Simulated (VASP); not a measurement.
# BaMg2P2 (P-3m1) in VASP: notebook

Runs on BaMg2P2. Level: PBE. Tasks: single point, relaxation of cell and atoms.

All numbers are computed with VASP 6.6.1; they aren't measurements. Logs are shortened: lines on timing, memory, paths and dates and some standing lists are left out, and cuts for length are marked.

### 1 Starting point

It takes space group P-3m1 (No. 164, trigonal). Conventional cell: a = 4.383 Å, b = 4.383 Å, c = 7.597 Å, α = 90.00°, β = 90.00°, γ = 120.00°. Ba (site symmetry -3m) is surrounded by 6 P at 3.28 Å. Mg (site symmetry 3m) is surrounded by 4 P at 2.64 Å. P (site symmetry 3m) is surrounded by 4 Mg at 2.64 Å.

The cell comes from a database or a generator and needn't be the stable form of this composition.

### 2 Single point, PBE

Input file INCAR:

```
  ALGO = Normal
  EDIFF = 1E-6
  ENCUT = 520
  GGA = PE
  ISIF = 2
  ISMEAR = 0
  LASPH = True
  LCHARG = False
  LREAL = False
  LWAVE = False
  NBANDS = 20
  NELM = 100
  PREC = Accurate
  SIGMA = 0.02
```

Input file KPOINTS:

```
k-points
0
Gamma
  6 6 4
```

Input file POSCAR:

```
BaMg2P2
1.0
    4.3830022610      0.0000000000      0.0000000000
   -2.1915011305      3.7957913028      0.0000000000
    0.0000000000      0.0000000000      7.5967346667
Ba Mg P
1 2 2
Direct
    0.0000000000      0.0000000000      0.0000000000
    0.6666666667      0.3333333333      0.3768696454
    0.3333333333      0.6666666667      0.6231303546
    0.6666666667      0.3333333333      0.7243207410
    0.3333333333      0.6666666667      0.2756792590
```

Potentials or basis: VASP PAW PBE potentials, release 64 (Ba_sv, Mg, P).

The run is started by

```bash
$ cat potpaw_PBE.64/Ba_sv/POTCAR potpaw_PBE.64/Mg/POTCAR potpaw_PBE.64/P/POTCAR > POTCAR
$ mpirun -np 1 vasp_std > vasp.out
```

OUTCAR:

```text
EDIFF = 1E-6
   ENCUT = 520
   GGA = PE
   ISIF = 2
   ISMEAR = 0
   LASPH = True
   LREAL = False
   NELM = 100
   PREC = Accurate

 ion  position               nearest neighbor table
   1  0.000  0.000  0.000-   4 3.28   5 3.28   5 3.28   4 3.28   4 3.28   5 3.28   2 3.82   3 3.82
                             3 3.82   2 3.82   3 3.82   2 3.82
   2  0.667  0.333  0.377-   4 2.64   5 2.64   5 2.64   5 2.64   3 3.15   3 3.15   3 3.15   1 3.82
                             1 3.82   1 3.82
   3  0.333  0.667  0.623-   5 2.64   4 2.64   4 2.64   4 2.64   2 3.15   2 3.15   2 3.15   1 3.82
                             1 3.82   1 3.82
   4  0.667  0.333  0.724-   2 2.64   3 2.64   3 2.64   3 2.64   1 3.28   1 3.28   1 3.28
   5  0.333  0.667  0.276-   3 2.64   2 2.64   2 2.64   2 2.64   1 3.28   1 3.28   1 3.28

  LATTYP: Found a hexagonal cell.
 ALAT       =     4.3830022610
 C/A-ratio  =     1.7332262715

  Lattice vectors:

 A1 = (   4.3830022610,   0.0000000000,   0.0000000000)
 A2 = (  -2.1915011305,   3.7957913028,   0.0000000000)
 A3 = (   0.0000000000,   0.0000000000,   7.5967346667)

Analysis of symmetry for initial positions (statically):
=====================================================================
 Subroutine PRICEL returns:
 Original cell was already a primitive cell.

 Routine SETGRP: Setting up the symmetry group for a
 hexagonal supercell.

 Subroutine GETGRP returns: Found 12 space group operations
 (whereof 12 operations were pure point group operations)
 out of a pool of 24 trial point group operations.

The static configuration has the point symmetry D_3d.

Analysis of symmetry for dynamics (positions and initial velocities):
=====================================================================
 Subroutine PRICEL returns:
 Original cell was already a primitive cell.

 Routine SETGRP: Setting up the symmetry group for a
 hexagonal supercell.

 Subroutine GETGRP returns: Found 12 space group operations
 (whereof 12 operations were pure point group operations)
 out of a pool of 24 trial point group operations.

The dynamic configuration has the point symmetry D_3d.

 Subroutine INISYM returns: Found 12 space group operations
 (whereof 12 operations are pure point group operations),
 and found     1 'primitive' translations

----------------------------------------------------------------------------------------

                                     Primitive cell

  volume of cell :     126.3866

  direct lattice vectors                    reciprocal lattice vectors
     4.383002261  0.000000000  0.000000000     0.228154115  0.131724839  0.000000000
    -2.191501130  3.795791303  0.000000000     0.000000000  0.263449679  0.000000000
     0.000000000  0.000000000  7.596734667     0.000000000  0.000000000  0.131635504

  length of vectors
     4.383002261  4.383002261  7.596734667     0.263449679  0.263449679  0.131635504

  position of ions in fractional coordinates (direct lattice)
     0.000000000  0.000000000  0.000000000
     0.666666667  0.333333333  0.376869645
     0.333333333  0.666666667  0.623130355
     0.666666667  0.333333333  0.724320741
     0.333333333  0.666666667  0.275679259

  ion indices of the primitive-cell ions
   primitive index   ion index
                 1           1
                 2           2
                 3           3
                 4           4
                 5           5

----------------------------------------------------------------------------------------

 KPOINTS: k-points

Automatic generation of k-mesh.
 Grid dimensions read from file:
 generate k-points for:    6    6    4

 Generating k-lattice:

  Cartesian coordinates                     Fractional coordinates (reciprocal lattice)
     0.038025686  0.021954140  0.000000000     0.166666667 -0.000000000  0.000000000
     0.000000000  0.043908280  0.000000000     0.000000000  0.166666667  0.000000000
     0.000000000  0.000000000  0.032908876     0.000000000  0.000000000  0.250000000

  Length of vectors
     0.043908280  0.043908280  0.032908876

  Shift w.r.t. Gamma in fractional coordinates (k-lattice)
     0.000000000  0.000000000  0.000000000

 Subroutine IBZKPT returns following result:
 ===========================================

 Found     24 irreducible k-points:

 Following reciprocal coordinates:
            Coordinates               Weight
  0.000000  0.000000  0.000000      1.000000
  0.166667  0.000000  0.000000      6.000000
  0.333333  0.000000  0.000000      6.000000
  0.500000  0.000000  0.000000      3.000000
  0.166667  0.166667  0.000000      6.000000
  0.333333  0.166667  0.000000     12.000000
[... 16 lines left out ...]
  0.333333  0.166667  0.500000     12.000000
  0.333333  0.333333  0.500000      2.000000
   k-points           NKPTS =     24   k-points in BZ     NKDIM =     24   number of bands    NBANDS=     20
   number of dos      NEDOS =    301   number of ions     NIONS =      5
   total plane-waves  NPLWV =  72576
   dimension x,y,z NGX =    36 NGY =   36 NGZ =   56
   dimension x,y,z NGXF=    72 NGYF=   72 NGZF=  112
   ions per type =               1   2   2
   NGX,Y,Z   is equivalent  to a cutoff of  13.65, 13.65, 12.25 a.u.
   NGXF,Y,Z  is equivalent  to a cutoff of  27.31, 27.31, 24.51 a.u.
 SYSTEM =  unknown system
   PREC   = accura    normal or accurate (medium, high low for compatibility)
   ISTART =      0    job   : 0-new  1-cont  2-samecut
   ICHARG =      2    charge: 1-file 2-atom 10-const
   ISPIN  =      1    spin polarized calculation?
   LNONCOLLINEAR =      F non collinear calculations
   LSORBIT =      F    spin-orbit coupling
   LASPH  =      T    aspherical Exc in radial PAW
   ENCUT  =  520.0 eV  38.22 Ry    6.18 a.u.   8.15  8.15 14.12*2*pi/ulx,y,z
   NELM   =    100;   NELMIN=  2; NELMDL= -5     # of ELM steps
   EDIFF  = 0.1E-05   stopping-criterion for ELM
   LREAL  =      F    real-space projection
   EDIFFG = 0.1E-04   stopping-criterion for IOM
   NSW    =      0    number of steps for IOM
   IBRION =     -1    ionic relax: 0-MD 1-quasi-New 2-CG
   NFREE  =      0    steps in history (QN), initial steepest desc. (CG)
   ISIF   =      2    stress and relaxation
   ISYM   =      2    0-nonsym 1-usesym 2-fastsym
   POTIM  = 0.5000    time-step for ionic-motion
   TEBEG  =    0.0;   TEEND  =   0.0 temperature during run
   PSTRESS=    0.0 pullay stress
   NELECT =      24.0000    total number of electrons
   NUPDOWN=      -1.0000    fix difference up-down
   EMIN   =  10.00;   EMAX   =-10.00  energy-range for DOS
   EFERMI =   0.00;   METHOD = LEGACY
   ISMEAR =     0;   SIGMA  =   0.02  broadening in eV -4-tet -1-fermi 0-gaus
   EFERMI_NEDOS =   21; number of points for ismear=-14 and -15
   IALGO  =     38    algorithm
   IMIX   =      4    mixing-type and parameters
     AMIX     =   0.40;   BMIX     =  1.00
     AMIX_MAG =   1.60;   BMIX_MAG =  1.00
  volume/ion in A,a.u.               =      25.28       170.58
  Fermi-wavevector in a.u.,A,eV,Ry     =   0.940975  1.778186 12.047070  0.885435
  Thomas-Fermi vector in A             =   2.068440
   LORBIT       =      0    0 simple, 1 ext, 2 COOP (PROOUT), +10 PAW based schemes
   GGA     = PE    functional components
   LHFCALC =     F    Hartree Fock is set to
   AEXX    =    0.0000 exact exchange contribution
   IVDW    =     0    specifies the selected vdW correction
   LEPSILON=     F    determine dielectric tensor
   LRPA    =     F    only Hartree local field effects (RPA)
 non-spin polarized calculation
 Gauss-broadening in eV      SIGMA  =   0.02
  energy-cutoff  :      520.00
  volume of cell :      126.39
 maximum number of plane-waves:      3430
 NGX is ok and might be reduce to    36
   NGX = 17   NGY = 17   NGZ = 29

 number of electron      23.9999997 magnetization

 Free energy of the ion-electron system (eV)
  ---------------------------------------------------
  ext. energy  EPLUGINS =         0.00000000
  ---------------------------------------------------
  free energy    TOTEN  =       -20.41176161 eV

  energy without entropy =      -20.41176161  energy(sigma->0) =      -20.41176161

 E-fermi :   2.8886     XC(G=0):  -8.8306

 val. band max:        2.7061008354   @ k =   0.0000   0.0000   0.0000
 cond. band min:       3.8476274586   @ k =   0.5000   0.0000   0.0000
 fundamental gap:      1.1415266232
 Fermi energy:         2.8886070072

 k-point     1 :       0.0000    0.0000    0.0000
  band No.  band energies     occupation
      1     -24.3336      2.00000
      2      -9.8415      2.00000
      3      -9.4079      2.00000
      4      -9.4079      2.00000
      5      -6.8350      2.00000
      6      -5.6058      2.00000
[... 12 lines left out ...]
     19       6.5081      0.00000
     20       7.8152      0.00000

 k-point     2 :       0.1667    0.0000    0.0000
  band No.  band energies     occupation
      1     -24.3237      2.00000
      2      -9.7823      2.00000
      3      -9.5769      2.00000
      4      -9.4379      2.00000
      5      -6.6209      2.00000
      6      -5.6410      2.00000
[... 12 lines left out ...]
     19       7.2220      0.00000
     20       7.7689      0.00000

 k-point     3 :       0.3333    0.0000    0.0000
  band No.  band energies     occupation
      1     -24.3038      2.00000
      2      -9.8781      2.00000
      3      -9.6512      2.00000
      4      -9.4967      2.00000
      5      -6.1732      2.00000
      6      -5.7226      2.00000
[... 12 lines left out ...]
     19       7.9470      0.00000
     20       8.8612      0.00000

 k-point     4 :       0.5000    0.0000    0.0000
  band No.  band energies     occupation
      1     -24.2938      2.00000
      2     -10.0107      2.00000
      3      -9.5848      2.00000
      4      -9.5256      2.00000
      5      -5.9045      2.00000
      6      -5.7874      2.00000
[... 429 lines left out ...]
 k-point    23 :       0.3333    0.1667    0.5000
  band No.  band energies     occupation
      1     -24.2938      2.00000
      2      -9.9310      2.00000
      3      -9.6215      2.00000
      4      -9.5838      2.00000
      5      -6.0464      2.00000
      6      -5.6228      2.00000
[... 12 lines left out ...]
     19       8.5765      0.00000
     20       9.0043      0.00000

 k-point    24 :       0.3333    0.3333    0.5000
  band No.  band energies     occupation
      1     -24.2887      2.00000
      2      -9.8189      2.00000
      3      -9.8189      2.00000
      4      -9.5590      2.00000
      5      -5.7870      2.00000
      6      -5.7870      2.00000
[... 12 lines left out ...]
     19       9.0955      0.00000
     20       9.0955      0.00000

------------------------ aborting loop because EDIFF is reached ----------------------------------------

  FORCE on cell =-STRESS in cart. coord.  units (eV):
  Direction    XX          YY          ZZ          XY          YZ          ZX
  --------------------------------------------------------------------------------------
  -------------------------------------------------------------------------------------
  Total        0.1673227      0.1673227      0.1894045      0.0000000     -0.0000000     -0.0000000
  in kB        2.1211168      2.1211168      2.4010427      0.0000000     -0.0000000     -0.0000000
  external PRESSURE =       2.2144254 kB  Pullay stress =       0.0000000 kB

 VOLUME and BASIS-vectors are now :
 -----------------------------------------------------------------------------
  energy-cutoff  :      520.00
  volume of cell :      126.39
      direct lattice vectors                 reciprocal lattice vectors
     4.383002261  0.000000000  0.000000000     0.228154115  0.131724839  0.000000000
    -2.191501130  3.795791303  0.000000000     0.000000000  0.263449679  0.000000000
     0.000000000  0.000000000  7.596734667     0.000000000  0.000000000  0.131635504

 POSITION                                       TOTAL-FORCE (eV/Angst)
 -----------------------------------------------------------------------------------
      0.00000      0.00000      0.00000        -0.000000      0.000000      0.000000
      2.19150      1.26526      2.86298         0.000000      0.000000      0.011561
     -0.00000      2.53053      4.73376        -0.000000      0.000000     -0.011561
      2.19150      1.26526      5.50247        -0.000000      0.000000     -0.064839
     -0.00000      2.53053      2.09426        -0.000000     -0.000000      0.064839
 -----------------------------------------------------------------------------------
    total drift:                               -0.000000     -0.000000     -0.000000

  FREE ENERGIE OF THE ION-ELECTRON SYSTEM (eV)
  ---------------------------------------------------
  free  energy   TOTEN  =       -20.4117616073 eV

  energy  without entropy=      -20.4117616073  energy(sigma->0) =      -20.41176161
```

It took 54 s on 1 thread of Intel Xeon 6975P-C (Granite Rapids), shared host; peak memory 0.29 GiB.

Results:

```yaml
Free_energy: -20.4118 eV
Pressure: 0.2 GPa
Largest_force: 0.065 eV/Å
Band_gap_on_the_k_mesh: 1.14 eV, indirect (least direct gap 1.76 eV)
```

Forces on the atoms (eV/Å):
```
Ba   0.000  0.000  0.000
Mg   0.000  0.000  0.012
Mg   0.000  0.000 -0.012
P    0.000  0.000 -0.065
P    0.000  0.000  0.065
```

Caveat: spin-orbit coupling is left out, which moves the levels of the heavy elements. A hybrid or GW would open this gap; PBE tends to underestimate it.

### 3 Relaxation of cell and atoms, PBE

Input file INCAR:

```
SYSTEM = BaMg2P2
  PREC = Accurate
  ENCUT = 600
  EDIFF = 1E-6
  ISMEAR = 0
  SIGMA = 0.02
  LREAL = .FALSE.
  LASPH = .TRUE.
  NELM = 100
  ALGO = Fast
  ISIF = 3
  LWAVE = .FALSE.
  LCHARG = .FALSE.
  GGA = PE
  IBRION = 2
  NSW = 100
  EDIFFG = -0.005
```

Input file KPOINTS:

```
regular mesh
0
G
  6 6 4
  0 0 0
```

Input file POSCAR:

```
BaMg2P2
1.0
    4.3742770079      0.0000000000      0.0000000000
   -2.1871385039      3.7882350120      0.0000000000
    0.0000000000      0.0000000000      7.6266855300
Ba Mg P
1 2 2
Direct
    0.0000000000      0.0000000000      0.0000000000
    0.6666666700      0.3333333300      0.3781372700
    0.3333333300      0.6666666700      0.6218627300
    0.6666666700      0.3333333300      0.7212485300
    0.3333333300      0.6666666700      0.2787514700
```

Potentials or basis: VASP PAW PBE potentials, release 64 (Ba_sv, Mg, P).

The run is started by

```bash
$ cat potpaw_PBE.64/Ba_sv/POTCAR potpaw_PBE.64/Mg/POTCAR potpaw_PBE.64/P/POTCAR > POTCAR
$ mpirun -np 1 vasp_std > vasp.out
```

Wall time 2.4 min (1 thread of Intel Xeon 6975P-C (Granite Rapids), shared host); peak memory 0.33 GiB.

Results (log left out):

```yaml
Free_energy: -20.4135 eV
Relaxed_volume: 25.40 Å³/atom
Relaxed_cell: a = 4.387 Å, b = 4.387 Å, c = 7.619 Å, α = 90.00°, β = 90.00°, γ = 120.00°
Space_group_after_relaxing_to_0.05_Å: P-3m1 (No. 164)
Energy_gained_by_relaxing: 0.5 meV/atom
Ionic_steps: 7
Pressure_after_relaxing: 0.0 GPa
Largest_force_after_relaxing: 0.004 eV/Å
Band_gap_on_the_k_mesh: 1.13 eV, indirect (least direct gap 1.75 eV)
```

Forces in eV/Å, atoms in the order of the input:
```
Ba   0.000  0.000  0.000
Mg   0.000  0.000 -0.004
Mg   0.000  0.000  0.004
P    0.000  0.000 -0.002
P    0.000  0.000  0.002
```

The path:
| step | energy change (eV) | largest force (eV/Å) | pressure (GPa) | volume (Å³) |
| --- | --- | --- | --- | --- |
| 1 | 0.0000 | 0.1147 | 0.35 | 126.38 |
| 2 | -0.0018 | 0.0518 | -0.12 | 127.40 |
| 3 | -0.0018 | 0.0519 | -0.12 | 127.39 |
| 4 | -0.0023 | 0.0290 | -0.07 | 127.24 |
| 5 | -0.0026 | 0.0058 | 0.00 | 127.02 |
| 6 | -0.0026 | 0.0055 | 0.00 | 127.02 |
| 7 | -0.0026 | 0.0041 | 0.01 | 127.01 |

Final structure:
```
Ba Mg P
1.0
     4.38739    0.00000    0.00000
    -2.19369    3.79959    0.00000
     0.00000    0.00000    7.61875
Ba Mg P
1 2 2
Direct
  0.00000 0.00000 0.00000
  0.66667 0.33333 0.37729
  0.33333 0.66667 0.62271
  0.66667 0.33333 0.72308
  0.33333 0.66667 0.27692
```

Levels at points of the mesh, in eV from the valence-band top:
```tsv
k point	band 9	band 10	band 11	band 12	band 13	band 14	band 15	band 16
(0.00, 0.00, 0.00)	-0.83	-0.05	0.00	0.00	1.85	2.64	2.68	3.44
(0.50, 0.00, 0.00)	-1.38	-1.17	-1.12	-0.89	1.13	3.59	3.88	4.66
(0.00, 0.00, 0.50)	-0.52	-0.52	-0.44	-0.44	2.20	3.13	3.20	3.20
(0.50, 0.00, 0.50)	-1.72	-1.48	-0.40	-0.38	1.38	2.42	3.51	4.21
```

Caveat: spin-orbit coupling is left out, which moves the levels of the heavy elements. Expect the measured gap to be larger: semilocal functionals such as PBE lack the derivative discontinuity.

(Part 1 of 2 ends here.)
